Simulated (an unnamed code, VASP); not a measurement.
# Li27F28 (start site: F_i (8-fold void)): VASP beside the unnamed code, part 2 of 2

One calculation is typed for both programs; each brings its own data sets. How far apart do they land? The cell is taken from a series of runs on this material, whose earlier steps may have relaxed, scaled, displaced or heated it; both programs get it as it stands.

VASP 6.6.1 and the unnamed code.

So far: Set-up; the unnamed code: single point, HSE06.

**3. VASP: single point, HSE06**

Level of this step: HSE06; plane waves and PAW (Li_sv, F) (VASP).

The same cell, functional, mesh and smearing now go to VASP, with its own data sets.

Lines of VASP's logs that name or quote its potential files are left out.

The run reads the wave functions of an earlier VASP run, which isn't shown here.

Input file INCAR:

```
SYSTEM = Li27F28
PREC = Accurate
ENCUT = 650
EDIFF = 1E-06
NELM = 100
ISMEAR = -1
SIGMA = 0.01
LREAL = Auto
ALGO = Normal
LHFCALC = .TRUE.
AEXX = 0.25
GGA = PE
HFSCREEN = 0.208
LASPH = .TRUE.
NELECT = 276
NBANDS = 176
PRECFOCK = Fast
LORBIT = 11
LWAVE = .FALSE.
LCHARG = .FALSE.
ISIF = 2
```

Input file POSCAR:

```
Li27F28
1.0
    0.0000000000      6.0098815534      6.0098815534
    6.0098815534      0.0000000000      6.0098815534
    6.0098815534      6.0098815534      0.0000000000
Li F
27 28
Direct
    0.0016120747      0.0005962027      0.9970325683
    0.9939181725      0.0031980747      0.3319530950
    0.9983654028      0.0054967422      0.6658349011
    0.9664751688      0.3225495173      0.0125911649
    0.9983175800      0.3370416876      0.3343828662
    0.0010901132      0.3331199951      0.6620382708
    0.9846899337      0.6848017880      0.0138908295
    0.0016300046      0.6681998844      0.3294362502
    0.9658593544      0.6834652519      0.6516982203
    0.3345877102      0.0007658948      0.9981205100
    0.3389886057      0.0031996686      0.3319552287
    0.3312808884      0.0057171015      0.6669536881
    0.3664445424      0.3225540917      0.0125930210
    0.3313035745      0.3381182374      0.3345561213
    0.3482230508      0.3212664063      0.6503489850
    0.3318157379      0.6731067410      0.0020424624
    0.3345429337      0.6693124893      0.3296635415
    0.3670488415      0.6834550215      0.6516949104
    0.6688248976      0.0005959604      0.9970324271
    0.6664540039      0.0031191901      0.3320352458
    0.6641122572      0.0057210203      0.6669525290
    0.6664542952      0.3358495744      0.9993054668
    0.6640880466      0.3381204720      0.3345573238
    0.6718112094      0.3331189116      0.6620428385
    0.6610965952      0.6731028882      0.0020424261
    0.6688011063      0.6682027483      0.3294321564
    0.6664549984      0.6703848654      0.6647694754
    0.1664536384      0.1686560615      0.1665049267
    0.1678822774      0.1686282221      0.4973965376
    0.1645241149      0.1700335241      0.8313723051
    0.1683906251      0.5037699411      0.1651383338
    0.1644153055      0.5025953526      0.4988435689
    0.1664489826      0.4169137504      0.9182503037
    0.1650311903      0.8377575663      0.1665221645
    0.1664593647      0.8383188002      0.4968272707
    0.1684978084      0.8363045669      0.8325527595
    0.5048908410      0.1659182180      0.1692350499
    0.5000917673      0.1695432901      0.4983374625
    0.5021323751      0.1700273466      0.8313798834
    0.5000381120      0.5027755132      0.1652108444
    0.5022106614      0.5026018842      0.4988377000
    0.4988459331      0.5030715768      0.8320831190
    0.4987518931      0.8377576104      0.1665217818
    0.5049575849      0.8404091436      0.4947480587
    0.5000956505      0.8363021657      0.8315661238
    0.8280175619      0.1659184169      0.1692342818
    0.8341544875      0.1686299719      0.4973988394
    0.8328738844      0.1699447923      0.8323694728
    0.8307637787      0.5037775684      0.1651336246
    0.8328069671      0.5035967108      0.4988521168
    0.8340640878      0.5030727260      0.8320832184
    0.8328148364      0.8368186874      0.1656113016
    0.8279460544      0.8404085063      0.4947480573
    0.8307057863      0.8362998724      0.8325604882
    0.1664556886      0.5912218567      0.7439281591
```

Input file KPOINTS:

```
Automatic mesh
0
Gamma
1 1 1
0 0 0
```

PAW data sets: Li_sv and F (PBE family, release 64).

The run is started by

```console
$ export OMP_NUM_THREADS=3
$ mpirun -np 1 vasp_gam
```

Numbers of over 12 decimals in the logs are rounded to 6 here.

The log of the run:

```text
[banner, memory and clock lines left out]
running    1 mpi-ranks, on    1 nodes
[...]
Offloading initialized ...    1 GPUs detected
[...]
LDA part: xc-table for (Slater+PW92), standard interpolation
 found WAVECAR, reading the header
 POSCAR, INCAR and KPOINTS ok, starting setup
[...]
reading WAVECAR
 the WAVECAR file was read successfully
 initial charge from wavefunction
 entering main loop
       N       E                     dE             d eps       ncg     rms          rms(c)
DAV:   1    -0.307992696296E+03   -0.30799E+03   -0.47219E+00   384   0.869E+00    0.228E+00
DAV:   2    -0.307982959445E+03    0.97369E-02   -0.64348E-01   480   0.258E+00    0.116E+00
DAV:   3    -0.307975045912E+03    0.79135E-02   -0.98682E-02   440   0.968E-01    0.871E-01
DAV:   4    -0.307969674305E+03    0.53716E-02   -0.16390E-02   456   0.430E-01    0.461E-01
[...]
DAV:   9    -0.307967551249E+03    0.12728E-04   -0.37025E-05   440   0.228E-02    0.292E-02
DAV:  10    -0.307967549301E+03    0.19475E-05   -0.58093E-06   424   0.998E-03    0.181E-02
DAV:  11    -0.307967549335E+03   -0.33868E-07   -0.24257E-06   328   0.773E-03
   1 F= -.30796755E+03 E0= -.30796755E+03  d E =0.000000E+00
```

Parts of OUTCAR (step 3):

```text
  Total       -1.1632723     -0.6031007     -0.5882687      0.1155682      2.3829877      0.1060047
  in kB       -4.2930331     -2.2257310     -2.1709937      0.4265021      8.7943682      0.3912081
  external PRESSURE =      -2.8965860 kB  Pullay stress =       0.0000000 kB

 POSITION                                       TOTAL-FORCE (eV/Angst)
 -----------------------------------------------------------------------------------
      5.99563      6.00174      0.01327         0.007093      0.002548     -0.003611
      2.01422      7.96833      5.99255        -0.002013     -0.006627      0.001073
      4.03462     10.00165      6.03309        -0.000863      0.002102     -0.002006
      2.01416      5.88407      7.74689        -0.001726      0.009437      0.028227
      4.03518      8.00937      8.02535        -0.005372     -0.001820     -0.000131
      5.98078      3.98532      2.00856         0.006139      0.000431     -0.001865
      4.19906      6.00135     10.03345        -0.029272      0.000664     -0.001508
      5.99568      1.98967      4.02560         0.006356     -0.000018     -0.000942
      8.02417      9.72133      9.91225        -0.001259      0.020487      0.013915
      6.00319      8.00942      2.01544         0.005225     -0.001406      0.000033
      2.01424      4.03229      2.05651         0.000234      0.000797      0.006528
      4.04267      5.99927      2.02532        -0.004398      0.002116      0.001461
      2.01419      2.27797      4.14080        -0.000445     -0.027399     -0.007735
      4.04269      4.00174      4.02315        -0.005421      0.001007     -0.001099
[...]
-----------------------------------------------------------------------------------
    total drift:                                0.012740      0.019559     -0.023425

  FREE ENERGIE OF THE ION-ELECTRON SYSTEM (eV)
  ---------------------------------------------------
  free  energy   TOTEN  =      -307.9675493352 eV

  energy  without entropy=     -307.9675493352  energy(sigma->0) =     -307.96754934

[... 3 further parts left out ...]
[key lines of the parts left out:]
E-fermi :  -2.0572
```

The run ends at a pressure of -0.29 GPa, with forces up to 0.33 eV/Å.

**4. Comparison**

Known differences besides the potentials themselves: exact exchange at q = 0 is treated differently, which shows on coarse meshes; VASP keeps PBE cores, the unnamed code makes them for the functional; the cutoff is 420 eV in the unnamed code and 650 eV in VASP (PREC = Accurate, projectors in real space); VASP takes a coarser grid for exact exchange (PRECFOCK = Fast). Total energies have different zeros and are not compared.

Both answers:

```tsv
quantity	unnamed code	VASP	difference
gap on the k mesh (eV)	3.540	3.562	-0.022
```

Forces on 7 of the 55 atoms, those with the largest forces and the largest differences (eV/Å; atoms numbered as in POSCAR):

```tsv
atom	unnamed code x, y, z	VASP x, y, z
Li4	0.000, 0.000, -0.003	-0.002, 0.009, 0.028
Li7	0.003, -0.001, 0.000	-0.029, 0.001, -0.002
Li13	0.000, 0.004, 0.000	0.000, -0.027, -0.008
F33	0.000, 0.008, -0.008	-0.001, 0.232, -0.233
F44	0.000, -0.002, 0.006	-0.001, -0.004, 0.027
F46	0.000, 0.000, -0.006	0.001, -0.001, -0.026
F55	0.000, -0.005, 0.005	0.000, -0.232, 0.230
```

The forces differ by 36 meV/Å r.m.s., where the r.m.s. force is 0.002 eV/Å in the unnamed code and 0.037 eV/Å in VASP: the atoms lie near their places of rest in the unnamed code, so a percentage would say little (all taken over all components). A gap on the mesh is an upper bound, since the band edges may lie between its points. The cell carries a charge of +1 e against a uniform background, so its pressure also hangs on how the neutralising background is counted, and in a defect's cell a gap may be the spacing between its levels.

**5. Results**

| Item | Value |
| --- | --- |
| r.m.s. force difference (single point, HSE06) | 36 meV/Å |

In words: The r.m.s. force difference is 36 meV/Å (single point, HSE06), beyond the 12 meV/Å picked in this series as the mark of a large difference. What causes the difference of the single point, HSE06 pair stays open here. How closely two codes agree says nothing of how well the functional describes the real material.

[Lines on the potential files, build, host, timing and source positions are cut from VASP's logs without a mark.]

[Logs are printed without paths, hosts, clocks, repeated set-up lines and the standing remarks that a program may print on its own settings, such as how far it seeks lower states.]

[Hosts, paths, dates, database ids (printed as entryN), source tags and the programs' standing remarks are cut or masked in the printed files.]

[VASP runs that did not converge can be left out without a line of their own.]
